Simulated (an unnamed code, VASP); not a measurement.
# Si (Fd-3m): VASP beside the unnamed code, part 2 of 2

One calculation is typed for both programs; each brings its own data sets. How far apart do they land? The cell is taken from a series of runs on this material, whose earlier steps may have relaxed, scaled, displaced or heated it; both programs get it as it stands.

VASP 6.6.1 and the unnamed code.

So far. Step 2 (VASP: single point, HSE06): The run ends at a pressure of -0.29 GPa.

## (3) the unnamed code: single point, HSE06

Level of this step: the unnamed code beside VASP: Kohn-Sham DFT, plane waves, HSE06 (unnamed code).

The unnamed code runs on its default PAW (the set named soft_2) files.

The same cell, functional and mesh now go to the unnamed code.

input.yaml

```yaml
crystal:
  lattice:
    - [5.44063899, 0.0, 0.0]
    - [0.0, 5.44063899, 0.0]
    - [0.0, 0.0, 5.44063899]
  atoms:
    - { symbol: Si, position: [0.25, 0.25, 0.75] }
    - { symbol: Si, position: [0.25, 0.75, 0.25] }
    - { symbol: Si, position: [0.75, 0.25, 0.25] }
    - { symbol: Si, position: [0.75, 0.75, 0.75] }
    - { symbol: Si, position: [0.0, 0.0, 0.5] }
    - { symbol: Si, position: [0.0, 0.5, 0.0] }
    - { symbol: Si, position: [0.5, 0.0, 0.0] }
    - { symbol: Si, position: [0.5, 0.5, 0.5] }
basis:
  ecutwfc: 420.0
  ecutrho_ratio: 4
  xc_grid: 2
  fft_grid_basis: typed
  precision: f64
kpoints:
  mp_grid: { grid: [3, 3, 3] }
  band_path: { path: [VBM, CBM], npoints: 1 }
hamiltonian:
  xc: hse06
  pseudopotentials: { kind: paw }
scf:
  max_iter: 60
  occupations: { method: fixed }
checkpoint:
  write: "../host.hyb.run"
  compress: false
  write_wavefunctions: true
  write_every: 100000
```

Command:

```console
$ dft run input.yaml --threads 10 --pin off --max-ram 65945MiB --backend cuda --events-out ev --progress --plain --runs-dir out
```

Numbers of over 12 decimals in the logs are rounded to 6 here.

Log:

```text
Engine: dft, x86_64-unknown-linux-gnu
Pseudopotentials: kind: paw
Pseudopotential: Si, paw, valence charge 4, recommended cutoff 420 eV (normal), Si.paw
Functional definition: HSE06
  parameter a = 0.25
  parameter omega = 0.11/bohr
  exchange = pbe_x - a*pbe_x_sr(omega) + a*exact_x_sr(omega)
  correlation = pbe_c
davidson cushion auto → on  (no smearing: the cushion is to keep the highest requested band from converging to the state above it; pin scf.eigensolver.cushion to override)
device memory: the entry about to start is reckoned to put 2.1 GiB on a device that reports 78.6 GiB free
GPU FFT provider: cuFFT
GPU libraries: cuBLAS 13.8.2, cuFFT 12.4.0, cuSOLVER 12.3.4
Crystal: 8 atoms, lattice volume = 161.046 Å³
Basis set: ecut = 420 eV, 3119 PW (Γ), exchange–correlation on 80×80×80 points (8 copies of the dense FFT grid, shifted against one another)
Bands: 24, of which v1, the nominal top of the filled ones, is band 16 counted from 1 (15 counted from 0)
Symmetry: 192 space group operations
Space group: Fd-3m (ITA 227), of the structure as read, at distance tolerance 5.4e-5 Å
k-points: 4 of 27
Non-local potential: Si, projectors of the file, l = 0: 2, l = 1: 2, l = 2: 2
PAW form: soft (Blöchl's): semilocal exchange-correlation on the pseudo side does not see the compensation charge
PAW frozen core: Si, regenerated for the run's functional, and the local potential with it (the file was generated under x = pbe(κ = 0.804, μ = 0.219515), c = pbe(β = 0.066725))
PAW one-centre angular grid: Si, 110 points (default); XC on 64 Gauss nodes
Initial density: superposition of atomic densities (neutral atoms: chi_scale 0, normalization atom), corrected by the library's trained network
Initial wavefunctions: pseudopotential atomic-orbital guess
GPU buffer pool allocated for 64000 grid points (all kernels)
GPU transforms: local potential and band sums: pruned to the plane-wave sphere, on 40×40×40
Functional: x = pbe(κ = 0.804, μ = 0.219515), c = pbe(β = 0.066725), warm-up for x = pbe(κ = 0.804, μ = 0.219515) + 0.25 (exact − pbe) at short range (hse, ω = 0.207870 Å⁻¹), c = pbe(β = 0.066725); HSE06 as pw.x's `hse` composes it (authors' and Libxc's form: `xc: wpbeh`)
SCF iter   1: F=—  HF=-5086.321001 eV  |F-HF|=—  |Δ(HF+E_count)|=         —  Δρ=7.38e-4  dr2=3.33e-4  ethr=1.77e-3  ⟨swp⟩=8.8  Hψ=532  notcnv=0
preconditioner: auto → none  [insulator: Δε(μ)=0.711 eV  Ē_g=7.884 eV  n_scr=26 (ndim 8)  ℏωp=16.6 eV  f_vac=0.000]
SCF iter   2: F=—  HF=-5086.322361 eV  |F-HF|=—  |Δ(HF+E_count)|=   1.36e-3  Δρ=3.28e-4  dr2=5.91e-5  ethr=1.04e-6  ⟨swp⟩=7.0  Hψ=435  notcnv=0  defer=2
iter 3 solved again at ethr=1.24e-8 eV; its pass at ethr=1.85e-7 eV (dr2=3.97e-6 eV) is discarded
SCF iter   3: F=-5086.322553 eV  HF=-5086.322547 eV  |F-HF|=5.67e-6  |Δ(HF+E_count)|=   1.86e-4  Δρ=7.22e-5  dr2=4.01e-6  ethr=1.24e-8  ⟨swp⟩=3.8  Hψ=538  notcnv=0  defer=1
SCF 1 stopped early in 3 iterations: F = -5086.322553 eV  dr2 = 4.01e-6
  greatest PAW one-centre occupation: 0.632 electrons in one spin orbital (limit 2), on the Si atom at site 7 (counted from 0), in its partial waves of l = 0
device memory: the entry about to start is reckoned to put 2.7 GiB on a device that reports 78.5 GiB free
GPU FFT provider: cuFFT
GPU libraries: cuBLAS 13.8.2, cuFFT 12.4.0, cuSOLVER 12.3.4
Initial density: handed on by an earlier stage of this run
Initial wavefunctions: those handed on with the density
GPU buffer pool allocated for 64000 grid points (all kernels)
GPU transforms: local potential and band sums: pruned to the plane-wave sphere, on 40×40×40
Functional: x = pbe(κ = 0.804, μ = 0.219515) + 0.25 (exact − pbe) at short range (hse, ω = 0.207870 Å⁻¹), c = pbe(β = 0.066725); HSE06 as pw.x's `hse` composes it (authors' and Libxc's form: `xc: wpbeh`)
Exchange kernel: α = 0.2500, screened, ω = 0.2079 Å⁻¹, Wigner–Seitz truncation, v(0) = 1036.5227 eV·Å³, q-mesh 3×3×3, nearest image of the exchange supercell L = 16.32 Å, pair-density grid 20×20×20, without the augmentation charges, whose exchange is taken in its separable form by FFT convolution over the k-point mesh (sized by the pseudopotential files, 40×40×40 at the most), smooth part of the exact exchange by density-matrix convolution in up to 1.22 GiB of GPU memory as planned if the GPU has room (build and FFT work areas not counted)
Frozen-core exchange: fock
SCF iter   1: F=—  HF=-5090.245345 eV  |F-HF|=—  |Δ(HF+E_count)|=         —  Δρ=2.93e-3  dr2=1.08e-2  ethr=1.25e-7  ⟨swp⟩=9.2  Hψ=665  notcnv=0
preconditioner: auto → none  [insulator: Δε(μ)=1.245 eV  Ē_g=9.121 eV  n_scr=26 (ndim 8)  ℏωp=16.6 eV  f_vac=0.000]
SCF iter   2: F=—  HF=-5090.240954 eV  |F-HF|=—  |Δ(HF+E_count)|=   4.39e-3  Δρ=1.35e-3  dr2=3.09e-3  ethr=1.25e-7  ⟨swp⟩=4.8  Hψ=383  notcnv=0
SCF iter   3: F=—  HF=-5090.252148 eV  |F-HF|=—  |Δ(HF+E_count)|=   1.12e-2  Δρ=5.05e-4  dr2=3.13e-4  ethr=1.25e-7  ⟨swp⟩=5.2  Hψ=432  notcnv=0
SCF iter   4: F=—  HF=-5090.252048 eV  |F-HF|=—  |Δ(HF+E_count)|=   1.00e-4  Δρ=5.69e-5  dr2=3.67e-5  ethr=1.25e-7  ⟨swp⟩=3.0  Hψ=287  notcnv=0
SCF iter   5: F=—  HF=-5090.252393 eV  |F-HF|=—  |Δ(HF+E_count)|=   3.44e-4  Δρ=9.63e-5  dr2=1.42e-5  ethr=8.37e-9  ⟨swp⟩=5.5  Hψ=423  notcnv=0  defer=1
SCF iter   6: F=-5090.252388 eV  HF=-5090.252388 eV  |F-HF|=2.66e-10  |Δ(HF+E_count)|=   5.35e-6  Δρ=1.20e-6  dr2=5.20e-7  ethr=8.37e-9  ⟨swp⟩=3.0  Hψ=307  notcnv=0
SCF 2 stopped early in 6 iterations: F = -5090.252388 eV  dr2 = 5.20e-7
  greatest PAW one-centre occupation: 0.637 electrons in one spin orbital (limit 2), on the Si atom at site 7 (counted from 0), in its partial waves of l = 0
hybrid outer 1: dexx = +1.479e-2 eV, tail = 9.98e-6 eV
GPU FFT provider: cuFFT
GPU libraries: cuBLAS 13.8.2, cuFFT 12.4.0, cuSOLVER 12.3.4
GPU buffer pool allocated for 64000 grid points (all kernels)
GPU transforms: local potential and band sums: pruned to the plane-wave sphere, on 40×40×40
Exchange kernel: α = 0.2500, screened, ω = 0.2079 Å⁻¹, Wigner–Seitz truncation, v(0) = 1036.5227 eV·Å³, q-mesh 3×3×3, nearest image of the exchange supercell L = 16.32 Å, pair-density grid 20×20×20, without the augmentation charges, whose exchange is taken in its separable form by FFT convolution over the k-point mesh (sized by the pseudopotential files, 40×40×40 at the most), smooth part of the exact exchange by density-matrix convolution in up to 1.22 GiB of GPU memory as planned if the GPU has room (build and FFT work areas not counted)
Frozen-core exchange: fock
SCF iter   1: F=—  HF=-5090.252309 eV  |F-HF|=—  |Δ(HF+E_count)|=         —  Δρ=1.71e-5  dr2=3.87e-7  ethr=1.56e-7  ⟨swp⟩=2.8  Hψ=216  notcnv=0
preconditioner: auto → none  [insulator: Δε(μ)=1.292 eV  Ē_g=9.136 eV  n_scr=26 (ndim 8)  ℏωp=16.6 eV  f_vac=0.000]
iter 2 solved again at ethr=1.02e-10 eV; its pass at ethr=1.07e-9 eV (dr2=3.26e-8 eV) is discarded
SCF iter   2: F=-5090.252309 eV  HF=-5090.252309 eV  |F-HF|=2.11e-9  |Δ(HF+E_count)|=   4.28e-8  Δρ=7.59e-6  dr2=7.81e-8  ethr=1.02e-10  ⟨swp⟩=2.0  Hψ=536  notcnv=0
SCF 3 converged in 2 iterations: F = -5090.252309 eV  dr2 = 7.81e-8
hybrid outer 2: dexx = +2.922e-7 eV, tail = 1.60e-7 eV, Δε = 4.58e-4 eV (about 6.72e-5 eV left of the loop's levels)
device memory: the entry about to start is reckoned to put 0.7 GiB on a device that reports 78.5 GiB free
NSCF: frozen V_eff on 20 k-points, pencils in batches of 32, up to order 108
device memory: the entry about to start is reckoned to put 0.7 GiB on a device that reports 78.5 GiB free
NSCF: frozen V_eff on 20 k-points, pencils in batches of 32, up to order 108
device memory: the entry about to start is reckoned to put 0.7 GiB on a device that reports 78.5 GiB free
NSCF: frozen V_eff on 20 k-points, pencils in batches of 32, up to order 108
device memory: the entry about to start is reckoned to put 0.6 GiB on a device that reports 78.5 GiB free
NSCF: frozen V_eff on 5 k-points
device memory: the entry about to start is reckoned to put 0.7 GiB on a device that reports 78.5 GiB free
NSCF: frozen V_eff on 11 k-points, pencils in batches of 32, up to order 108
device memory: the entry about to start is reckoned to put 0.7 GiB on a device that reports 78.5 GiB free
NSCF: frozen V_eff on 11 k-points, pencils in batches of 32, up to order 108
device memory: the entry about to start is reckoned to put 0.7 GiB on a device that reports 78.5 GiB free
NSCF: frozen V_eff on 11 k-points, pencils in batches of 32, up to order 108
device memory: the entry about to start is reckoned to put 0.6 GiB on a device that reports 78.5 GiB free
NSCF: frozen V_eff on 5 k-points
device memory: the entry about to start is reckoned to put 0.6 GiB on a device that reports 78.5 GiB free
NSCF: frozen V_eff on 8 k-points
device memory: the entry about to start is reckoned to put 0.6 GiB on a device that reports 78.5 GiB free
NSCF: frozen V_eff on 8 k-points
device memory: the entry about to start is reckoned to put 0.6 GiB on a device that reports 78.5 GiB free
NSCF: frozen V_eff on 2 k-points
device memory: the entry about to start is reckoned to put 0.6 GiB on a device that reports 78.5 GiB free
NSCF: frozen V_eff on 2 k-points
hybrid SCF converged: 2 outer / 8 inner (+3 warm-up), last move |dexx| = 2.92e-7 eV, tail = 1.60e-7 eV
Stability not checked: this state was not tested for a lower state beside it, because the functional holds exact exchange (a hybrid, or Hartree-Fock), whose exchange loop this test does not read (fock_operator; see scf.lower_state_search)
Free energy (F): -5090.252309 eV
Frozen-core exchange: fock
Harris-Foulkes:  -5090.252309 eV  (|F-HF|=2.11e-9)
Internal energy: -5090.252309 eV  (E = F + TS)
E sigma→0 (E₀):  -5090.252309 eV
Fermi energy:    5.836535 eV
--- Per-component energies (eV) ---
  E_band       = 8.843895
  E_kinetic    = 323.514465
  E_local      = -216.656097  (includes V_loc(G=0)·N_el)
  E_nonlocal   = 202.370304
  E_hartree    = 60.205253
  E_xc         = -359.883648
  E_vxc        = -305.432038  (∫ρ·V_xc dr)
  E_exx        = -44.672773  (= α·E_x^exact, valence–valence)
  E_paw        = -4142.199615  (= ΣΔE_a)
  E_vpaw       = -26.017549  (= ΣTr[D̂ρ^β])
  E_aug_tail   = 0.000049  (compensation charges beyond the density's cutoff)
  E_ewald      = -912.457317
  E_core_change = -0.472931  (= ΣΔE_core)
  E_smearing   = -0.000000  (= −TS)
  E_closure    = -0.000000  (closes the sum)
  Σ components = -5090.252309   (vs F -5090.252309, Δ=-9.09e-13)
--- Band table (eV) ---
  k-point 0: bands = [... 12 lower, 2.7166, 5.8365, 5.8365, 5.8365, 7.1290, 7.1290, 7.1290, 7.1290, ... 1 higher]
  k-point 1: bands = [... 12 lower, 3.2055, 3.6572, 4.5715, 4.5715, 7.1467, 8.2056, 8.4964, 9.2875, ... 1 higher]
  k-point 2: bands = [... 12 lower, 3.3700, 3.3700, 3.5395, 5.2288, 8.0501, 9.4090, 9.4090, 9.6818, ... 1 higher]
  k-point 3: bands = [... 12 lower, 3.9095, 3.9095, 4.7565, 4.7565, 8.2947, 8.5604, 8.5604, 8.5604, ... 1 higher]
  guard bands above this table: 3 of the run's 24 bands. The solve was not asked for them (output.publish_guard_bands: true or output.eigenvalues: true publishes all)
```

The job ended after 23 s (1 × NVIDIA H100 80GB HBM3 with 10 threads of AMD EPYC 7R13 (Zen 3), shared host; peak memory 1.1 GiB).

## (4) Comparison

Known differences besides the potentials themselves: exact exchange at q = 0 is treated differently, which shows on coarse meshes; VASP keeps PBE cores, the unnamed code makes them for the functional; fixed occupations in the unnamed code, narrow Gaussian smearing in VASP; the cutoff is 420 eV in the unnamed code and 400 eV in VASP; VASP takes a coarser grid for exact exchange (PRECFOCK = Fast). Total energies have different zeros and are not compared.

Compared:

```csv
quantity,unnamed code,VASP,difference
gap on the k mesh (eV),1.292,1.305,-0.012
```

A gap on the mesh is an upper bound, since the band edges may lie between its points.

## (5) What came out

```yaml
difference_in_gap_on_the_k_mesh_single_point_hse06: -0.012 eV
```

The difference in gap on the k mesh is -0.012 eV (single point, HSE06), within the 0.08 eV picked in this series as the mark of a large difference. How closely two codes agree says nothing of how well the functional describes the real material.

[Lines on the potential files, build, host, timing and source positions are cut from VASP's logs without a mark.]

[Logs are printed without paths, hosts, clocks, repeated set-up lines and the standing remarks that a program may print on its own settings, such as how far it seeks lower states.]

[Hosts, paths, dates, database ids (printed as entryN), source tags and the programs' standing remarks are cut or masked in the printed files.]

[VASP runs that did not converge can be left out without a line of their own.]
